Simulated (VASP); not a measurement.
# SiW17S35 (a cell with a defect) in VASP: single point with PBEsol

Aim: the single point of SiW17S35 (a cell with a defect) with PBEsol.

Program: VASP 6.6.1. These are calculated values, not measurements. Logs are shortened: lines on timing, memory, paths and dates and some standing lists are left out, and cuts for length are marked.

### 1 The cell of the first run

The cell holds a defect, 53 atoms: a = 9.381 Å, b = 9.381 Å, c = 12.165 Å, α = 90.00°, β = 90.00°, γ = 120.00°.

### 2 Single point, PBEsol

INCAR

```
PREC     = Accurate       # precision mode
ENCUT    = 400            # plane-wave cutoff, eV
EDIFF    = 1E-6           # SCF threshold, eV
ISMEAR   = -1             # smearing method
SIGMA    = 0.01           # smearing width, eV
LREAL    = Auto         
LASPH    = T              # aspherical terms in the spheres
NELM     = 120            # most SCF steps
ALGO     = Normal         # electronic algorithm
ISIF     = 2              # what is computed and relaxed
LWAVE    = F              # write WAVECAR
LCHARG   = T              # write CHGCAR
GGA      = PS             # functional
LELF     = T              # ELF
LVHAR    = T            
NBANDS   = 258            # bands
GGA_COMPAT= F
```

KPOINTS

```
Automatic mesh
0
Gamma
  1 1 1
  0.25 0.25 0.25
```

POSCAR

```
SiW17S35
1.0
    9.3812494600     -0.0000000900      0.0000000000
   -4.6906246600      8.1244004000      0.0000000000
    0.0000000000      0.0000000000     12.1647637100
W S Si
17 35 1
Direct
    0.1104461400      0.2181661500      0.2509345600
    0.2056758100      0.1042743100      0.7509436000
    0.1105262600      0.5514469600      0.2509252800
    0.2120894600      0.4389299700      0.7508154100
    0.1104732900      0.8848962500      0.2509171400
    0.2260757500      0.7846349700      0.7509333000
    0.4437806200      0.2182716100      0.2509372400
    0.5648112000      0.1042252100      0.7510408000
    0.4438438000      0.5514419100      0.2508942900
    0.4440392400      0.8850683400      0.2509803900
    0.5520913100      0.7818911300      0.7508286400
    0.7771180400      0.2182107300      0.2509007400
    0.8889614300      0.1119884600      0.7510191800
    0.7769291000      0.5513206800      0.2509354100
    0.8886493000      0.4378603400      0.7510496400
    0.7770184800      0.8848183900      0.2509499900
    0.8936455200      0.7784210200      0.7509226100
    0.1095706300      0.2197000100      0.6174484100
    0.2212643600      0.1077848200      0.1201923000
    0.1095657000      0.2197726000      0.8843701600
    0.2213920000      0.1077658800      0.3817048300
    0.1115619300      0.5583573900      0.6210473700
    0.2211452600      0.4409216600      0.1202134800
    0.1115961100      0.5582344100      0.8808118900
    0.2211805000      0.4408537000      0.3816118700
    0.1112018500      0.8909122900      0.6188817400
    0.2213079700      0.7743904200      0.1203032800
    0.1112251000      0.8909002300      0.8829483500
    0.2212010600      0.7742248800      0.3815478700
    0.5544013800      0.1078737700      0.1202214500
    0.4714251400      0.2794802300      0.7511292400
    0.5544246000      0.1078685900      0.3816237300
    0.4384910900      0.5503610500      0.6206694300
    0.5540659200      0.4404137200      0.1201492200
    0.4382681300      0.5501889900      0.8808575300
    0.5540942200      0.4404842000      0.3816746000
    0.4465173300      0.8920291000      0.6166911800
    0.5545680900      0.7742740400      0.1202228200
    0.4463331500      0.8917569300      0.8851209900
    0.5544642600      0.7741324300      0.3817113000
    0.7780135800      0.2196437300      0.6176007100
    0.8876137100      0.1074197100      0.1202416400
    0.7778920600      0.2194948200      0.8845368000
    0.8876846000      0.1073840600      0.3815851700
    0.7738932200      0.5484986400      0.6213501300
    0.8877219800      0.4408776100      0.1202453500
    0.7737052100      0.5484578400      0.8805786300
    0.8877748200      0.4408989400      0.3816083000
    0.7786417800      0.8880359900      0.6212847400
    0.8874740500      0.7741648600      0.1203370300
    0.7784706000      0.8878591100      0.8805194100
    0.8874754200      0.7741720500      0.3815281900
    0.6011059700      0.5393284800      0.7508433400
```

Potentials or basis: VASP PAW PBE potentials, release 64 (W_sv, S, Si).

Command:

```sh
> cat potpaw_PBE.64/W_sv/POTCAR potpaw_PBE.64/S/POTCAR potpaw_PBE.64/Si/POTCAR > POTCAR
> mpirun -np 1 vasp_std > vasp.out
```

OUTCAR:

```text
PREC = Accurate
   ENCUT = 400
   EDIFF = 1E-6
   ISMEAR = -1
   LREAL = Auto
   LASPH = T
   NELM = 120
   ISIF = 2
   GGA = PS

 ion  position               nearest neighbor table
   1  0.110  0.218  0.251-  19 2.40  21 2.40  25 2.41  44 2.41  23 2.41  42 2.41   3 3.13   7 3.13
                             5 3.13   9 3.13  12 3.13  16 3.13
   2  0.206  0.104  0.751-  31 2.20  28 2.37  20 2.37  26 2.37  18 2.37  17 2.99  13 3.01   6 3.10
                             4 3.11   8 3.37
   3  0.111  0.551  0.251-  23 2.40  25 2.40  29 2.41  48 2.41  46 2.41  27 2.41   1 3.13   9 3.13
                            12 3.13   5 3.13  14 3.13  10 3.13
   4  0.212  0.439  0.751-  22 2.39  24 2.39  18 2.41  20 2.41  35 2.42  33 2.43  15 3.03  13 3.05
                             2 3.11   6 3.18  11 3.20  53 3.28
   5  0.110  0.885  0.251-  27 2.40  29 2.40  50 2.41  52 2.41  19 2.41  21 2.41   1 3.13   7 3.13
                            16 3.13   3 3.13  10 3.13  14 3.13
   6  0.226  0.785  0.751-  28 2.41  26 2.41  39 2.42  37 2.42  22 2.42  24 2.42  11 3.07  17 3.09
                             8 3.09   2 3.10   4 3.18  15 3.21
   7  0.444  0.218  0.251-  32 2.40  30 2.40  34 2.41  36 2.41  21 2.41  19 2.41  14 3.12   9 3.13
                             1 3.13  10 3.13   5 3.13  12 3.13
   8  0.565  0.104  0.751-  31 2.22  43 2.38  41 2.38  39 2.38  37 2.38  11 2.97  13 3.01  15 3.08
                             6 3.09   2 3.37
   9  0.444  0.551  0.251-  34 2.40  36 2.40  23 2.41  25 2.41  38 2.41  40 2.41   7 3.13  14 3.13
[... 50 lines left out ...]
  51  0.778  0.888  0.881-  13 2.41  17 2.41  11 2.42
  52  0.887  0.774  0.382-  16 2.40  14 2.41   5 2.41
  53  0.601  0.539  0.751-  31 2.11  45 2.23  47 2.23  35 2.24  33 2.24  17 2.53  11 2.54  15 3.28
                             4 3.28

  LATTYP: Found a hexagonal cell.
 ALAT       =     9.3812494600
 C/A-ratio  =     1.2967103968

  Lattice vectors:

 A1 = (   9.3812494600,  -0.0000000900,   0.0000000000)
 A2 = (  -4.6906246600,   8.1244004000,   0.0000000000)
 A3 = (   0.0000000000,   0.0000000000,  12.1647637100)

Analysis of symmetry for initial positions (statically):
=====================================================================
 Subroutine PRICEL returns:
 Original cell was already a primitive cell.

 Routine SETGRP: Setting up the symmetry group for a
 hexagonal supercell.

 Subroutine GETGRP returns: Found  1 space group operations
 (whereof  1 operations were pure point group operations)
 out of a pool of 24 trial point group operations.

The static configuration has the point symmetry C_1 .

Analysis of symmetry for dynamics (positions and initial velocities):
=====================================================================
 Subroutine PRICEL returns:
 Original cell was already a primitive cell.

 Routine SETGRP: Setting up the symmetry group for a
 hexagonal supercell.

 Subroutine GETGRP returns: Found  1 space group operations
 (whereof  1 operations were pure point group operations)
 out of a pool of 24 trial point group operations.

The dynamic configuration has the point symmetry C_1 .

 Subroutine INISYM returns: Found  1 space group operations
 (whereof  1 operations are pure point group operations),
 and found     1 'primitive' translations

----------------------------------------------------------------------------------------

                                     Primitive cell

  volume of cell :     927.1621

  direct lattice vectors                    reciprocal lattice vectors
     9.381249460 -0.000000090  0.000000000     0.106595610  0.061543003  0.000000000
    -4.690624660  8.124400400  0.000000000     0.000000001  0.123086007  0.000000000
     0.000000000  0.000000000 12.164763710     0.000000000  0.000000000  0.082204638

  length of vectors
     9.381249460  9.381249467 12.164763710     0.123086007  0.123086007  0.082204638

  position of ions in fractional coordinates (direct lattice)
     0.110446140  0.218166150  0.250934560
     0.205675810  0.104274310  0.750943600
     0.110526260  0.551446960  0.250925280
     0.212089460  0.438929970  0.750815410
     0.110473290  0.884896250  0.250917140
     0.226075750  0.784634970  0.750933300
[... 45 lines left out ...]
     0.887475420  0.774172050  0.381528190
     0.601105970  0.539328480  0.750843340

[... 69 lines left out ...]
     0.000000000  0.000000000  0.082204638     0.000000000  0.000000000  1.000000000

  Length of vectors
     0.123086007  0.123086007  0.082204638

  Shift w.r.t. Gamma in fractional coordinates (k-lattice)
     0.250000000  0.250000000  0.250000000

 Subroutine IBZKPT returns following result:
 ===========================================

 Found      6 irreducible k-points:

 Following reciprocal coordinates:
            Coordinates               Weight
  0.250000  0.250000  0.250000      2.000000
 -0.250000  0.500000  0.250000      2.000000
  0.500000  0.250000  0.250000      2.000000
 -0.250000 -0.250000  0.250000      2.000000
  0.250000  0.500000  0.250000      2.000000
  0.500000 -0.250000  0.250000      2.000000
   k-points           NKPTS =      6   k-points in BZ     NKDIM =      6   number of bands    NBANDS=    258
   number of dos      NEDOS =    301   number of ions     NIONS =     53
   total plane-waves  NPLWV = 327680
   dimension x,y,z NGX =    64 NGY =   64 NGZ =   80
   dimension x,y,z NGXF=   128 NGYF=  128 NGZF=  160
   ions per type =              17  35   1
   NGX,Y,Z   is equivalent  to a cutoff of  11.34, 11.34, 10.93 a.u.
   NGXF,Y,Z  is equivalent  to a cutoff of  22.68, 22.68, 21.87 a.u.
 SYSTEM =  unknown system
   PREC   = accura    normal or accurate (medium, high low for compatibility)
   ISTART =      0    job   : 0-new  1-cont  2-samecut
   ICHARG =      2    charge: 1-file 2-atom 10-const
   ISPIN  =      1    spin polarized calculation?
   LNONCOLLINEAR =      F non collinear calculations
   LSORBIT =      F    spin-orbit coupling
   LASPH  =      T    aspherical Exc in radial PAW
   ENCUT  =  400.0 eV  29.40 Ry    5.42 a.u.  15.30 15.30 19.84*2*pi/ulx,y,z
   NELM   =    120;   NELMIN=  2; NELMDL= -5     # of ELM steps
   EDIFF  = 0.1E-05   stopping-criterion for ELM
   LREAL  =      T    real-space projection
   EDIFFG = 0.1E-04   stopping-criterion for IOM
   NSW    =      0    number of steps for IOM
   IBRION =     -1    ionic relax: 0-MD 1-quasi-New 2-CG
   NFREE  =      0    steps in history (QN), initial steepest desc. (CG)
   ISIF   =      2    stress and relaxation
   ISYM   =      2    0-nonsym 1-usesym 2-fastsym
   POTIM  = 0.5000    time-step for ionic-motion
   TEBEG  =    0.0;   TEEND  =   0.0 temperature during run
   PSTRESS=    0.0 pullay stress
   NELECT =     452.0000    total number of electrons
   NUPDOWN=      -1.0000    fix difference up-down
   EMIN   =  10.00;   EMAX   =-10.00  energy-range for DOS
   EFERMI =   0.00;   METHOD = LEGACY
   ISMEAR =    -1;   SIGMA  =   0.01  broadening in eV -4-tet -1-fermi 0-gaus
   EFERMI_NEDOS =   21; number of points for ismear=-14 and -15
   IALGO  =     38    algorithm
   IMIX   =      4    mixing-type and parameters
     AMIX     =   0.40;   BMIX     =  1.00
     AMIX_MAG =   1.60;   BMIX_MAG =  1.00
  volume/ion in A,a.u.               =      17.49       118.05
  Fermi-wavevector in a.u.,A,eV,Ry     =   1.288454  2.434826 22.587235  1.660115
  Thomas-Fermi vector in A             =   2.420407
   LORBIT       =      0    0 simple, 1 ext, 2 COOP (PROOUT), +10 PAW based schemes
   GGA     = PS    functional components
   LHFCALC =     F    Hartree Fock is set to
   AEXX    =    0.0000 exact exchange contribution
   IVDW    =     0    specifies the selected vdW correction
   LEPSILON=     F    determine dielectric tensor
   LRPA    =     F    only Hartree local field effects (RPA)
 non-spin polarized calculation
  energy-cutoff  :      400.00
  volume of cell :      927.16
 maximum number of plane-waves:     16845
 NGX is ok and might be reduce to    64
   NGX = 31   NGY = 31   NGZ = 39

 number of electron     452.0000000 magnetization

 Free energy of the ion-electron system (eV)
  ---------------------------------------------------
  ext. energy  EPLUGINS =         0.00000000
  ---------------------------------------------------
  free energy    TOTEN  =      -436.61238573 eV

  energy without entropy =     -436.61238573  energy(sigma->0) =     -436.61238573

 E-fermi :   7.6357     XC(G=0): -11.1402

 val. band max:        7.4396767220   @ k =   0.5000  -0.2500   0.2500
 cond. band min:       7.8366087499   @ k =  -0.2500   0.5000   0.2500
 fundamental gap:      0.3969320279
 Fermi energy:         7.6357143319

 k-point     1 :       0.2500    0.2500    0.2500
  band No.  band energies     occupation
      1     -67.0544      2.00000
      2     -67.0500      2.00000
      3     -67.0492      2.00000
      4     -67.0415      2.00000
      5     -67.0410      2.00000
      6     -67.0405      2.00000
[... 1435 lines left out ...]
    237       9.3578      0.00000
    238       9.3852      0.00000
 [bands above 238 left out]

------------------------ aborting loop because EDIFF is reached ----------------------------------------

  FORCE on cell =-STRESS in cart. coord.  units (eV):
  Direction    XX          YY          ZZ          XY          YZ          ZX
  --------------------------------------------------------------------------------------
  -------------------------------------------------------------------------------------
  Total       16.9297349     16.0591180     -4.5643010     -0.5379889      0.1104924      0.0285719
  in kB       29.2553340     27.7508694     -7.8873150     -0.9296687      0.1909359      0.0493736
  external PRESSURE =      16.3729628 kB  Pullay stress =       0.0000000 kB

 VOLUME and BASIS-vectors are now :
 -----------------------------------------------------------------------------
  energy-cutoff  :      400.00
  volume of cell :      927.16
      direct lattice vectors                 reciprocal lattice vectors
     9.381249460 -0.000000090  0.000000000     0.106595610  0.061543003  0.000000000
    -4.690624660  8.124400400  0.000000000     0.000000001  0.123086007  0.000000000
     0.000000000  0.000000000 12.164763710     0.000000000  0.000000000  0.082204638

 POSITION                                       TOTAL-FORCE (eV/Angst)
 -----------------------------------------------------------------------------------
      0.01279      1.77247      3.05256        -0.138753      0.083656     -0.001318
      1.44038      0.84717      9.13505        -0.260502     -0.071859     -0.009082
     -1.54976      4.48018      3.05245        -0.154595      0.089602     -0.004825
     -0.06919      3.56604      9.13349         0.266046     -0.040872      0.004827
     -3.11434      7.18925      3.05235        -0.148795      0.096723      0.005528
     -1.55956      6.37469      9.13493         0.019909     -0.240798     -0.010121
[... 45 lines left out ...]
      4.69428      6.28968      4.64120         0.080399     -0.039349     -0.214779
      3.10934      4.38172      9.13383        -0.126155      0.091000     -0.000631
 -----------------------------------------------------------------------------------
    total drift:                                0.011270      0.000682     -0.019316

  FREE ENERGIE OF THE ION-ELECTRON SYSTEM (eV)
  ---------------------------------------------------
  free  energy   TOTEN  =      -436.6123857272 eV

  energy  without entropy=     -436.6123857264  energy(sigma->0) =     -436.61238573
```

Run time: 42 min. Hardware: 1 thread of Intel Xeon Platinum 8259CL at 2.50GHz (Skylake/Cascade Lake), shared host; peak memory 1.1 GiB.

What came out:

```
Free energy            : -436.6124 eV
Pressure               : 1.6 GPa
Largest force          : 0.365 eV/Å
Band gap on the k mesh : 0.40 eV
```

Forces in eV/Å, atoms in the order of the input:
```
W   -0.139  0.084 -0.001
W   -0.261 -0.072 -0.009
W   -0.155  0.090 -0.005
W    0.266 -0.041  0.005
W   -0.149  0.097  0.006
W    0.020 -0.241 -0.010
W   -0.141  0.082 -0.005
W    0.085  0.043 -0.014
W   -0.149  0.082  0.005
W   -0.146  0.071 -0.013
W    0.045 -0.169  0.007
W   -0.135  0.085  0.010
W    0.207 -0.015 -0.016
W   -0.152  0.083 -0.006
W    0.244  0.080 -0.012
W   -0.140  0.077 -0.002
W    0.044  0.161  0.003
S   -0.150  0.021  0.270
S    0.062 -0.057  0.257
S   -0.139  0.024 -0.263
S    0.047 -0.057 -0.262
S   -0.111 -0.010  0.260
S    0.071 -0.051  0.236
S   -0.102  0.000 -0.258
S    0.066 -0.043 -0.235
S    0.026 -0.020  0.033
S    0.061 -0.040  0.225
S    0.020 -0.021 -0.023
S    0.059 -0.027 -0.220
S    0.084 -0.052  0.257
S    0.267 -0.168  0.000
S    0.086 -0.046 -0.251
S   -0.129  0.054  0.304
S    0.077 -0.019  0.266
S   -0.119  0.068 -0.283
S    0.076 -0.024 -0.263
S   -0.025  0.038  0.363
S    0.073 -0.038  0.234
S   -0.011  0.043 -0.351
S    0.078 -0.030 -0.242
S   -0.062 -0.009  0.246
S    0.076 -0.048  0.231
S   -0.054  0.000 -0.252
S    0.063 -0.042 -0.225
S    0.180  0.009  0.097
S    0.066 -0.039  0.230
S    0.184  0.019 -0.101
S    0.063 -0.046 -0.231
S   -0.130  0.053  0.235
S    0.077 -0.038  0.217
S   -0.129  0.053 -0.226
S    0.080 -0.039 -0.215
Si  -0.126  0.091 -0.001
```

Caveat: the k points lie up to 0.77 Å⁻¹ apart; the PAW data sets were made with another functional, which shifts forces and pressure a little; spin-orbit coupling is left out, which moves the levels of the heavy elements.
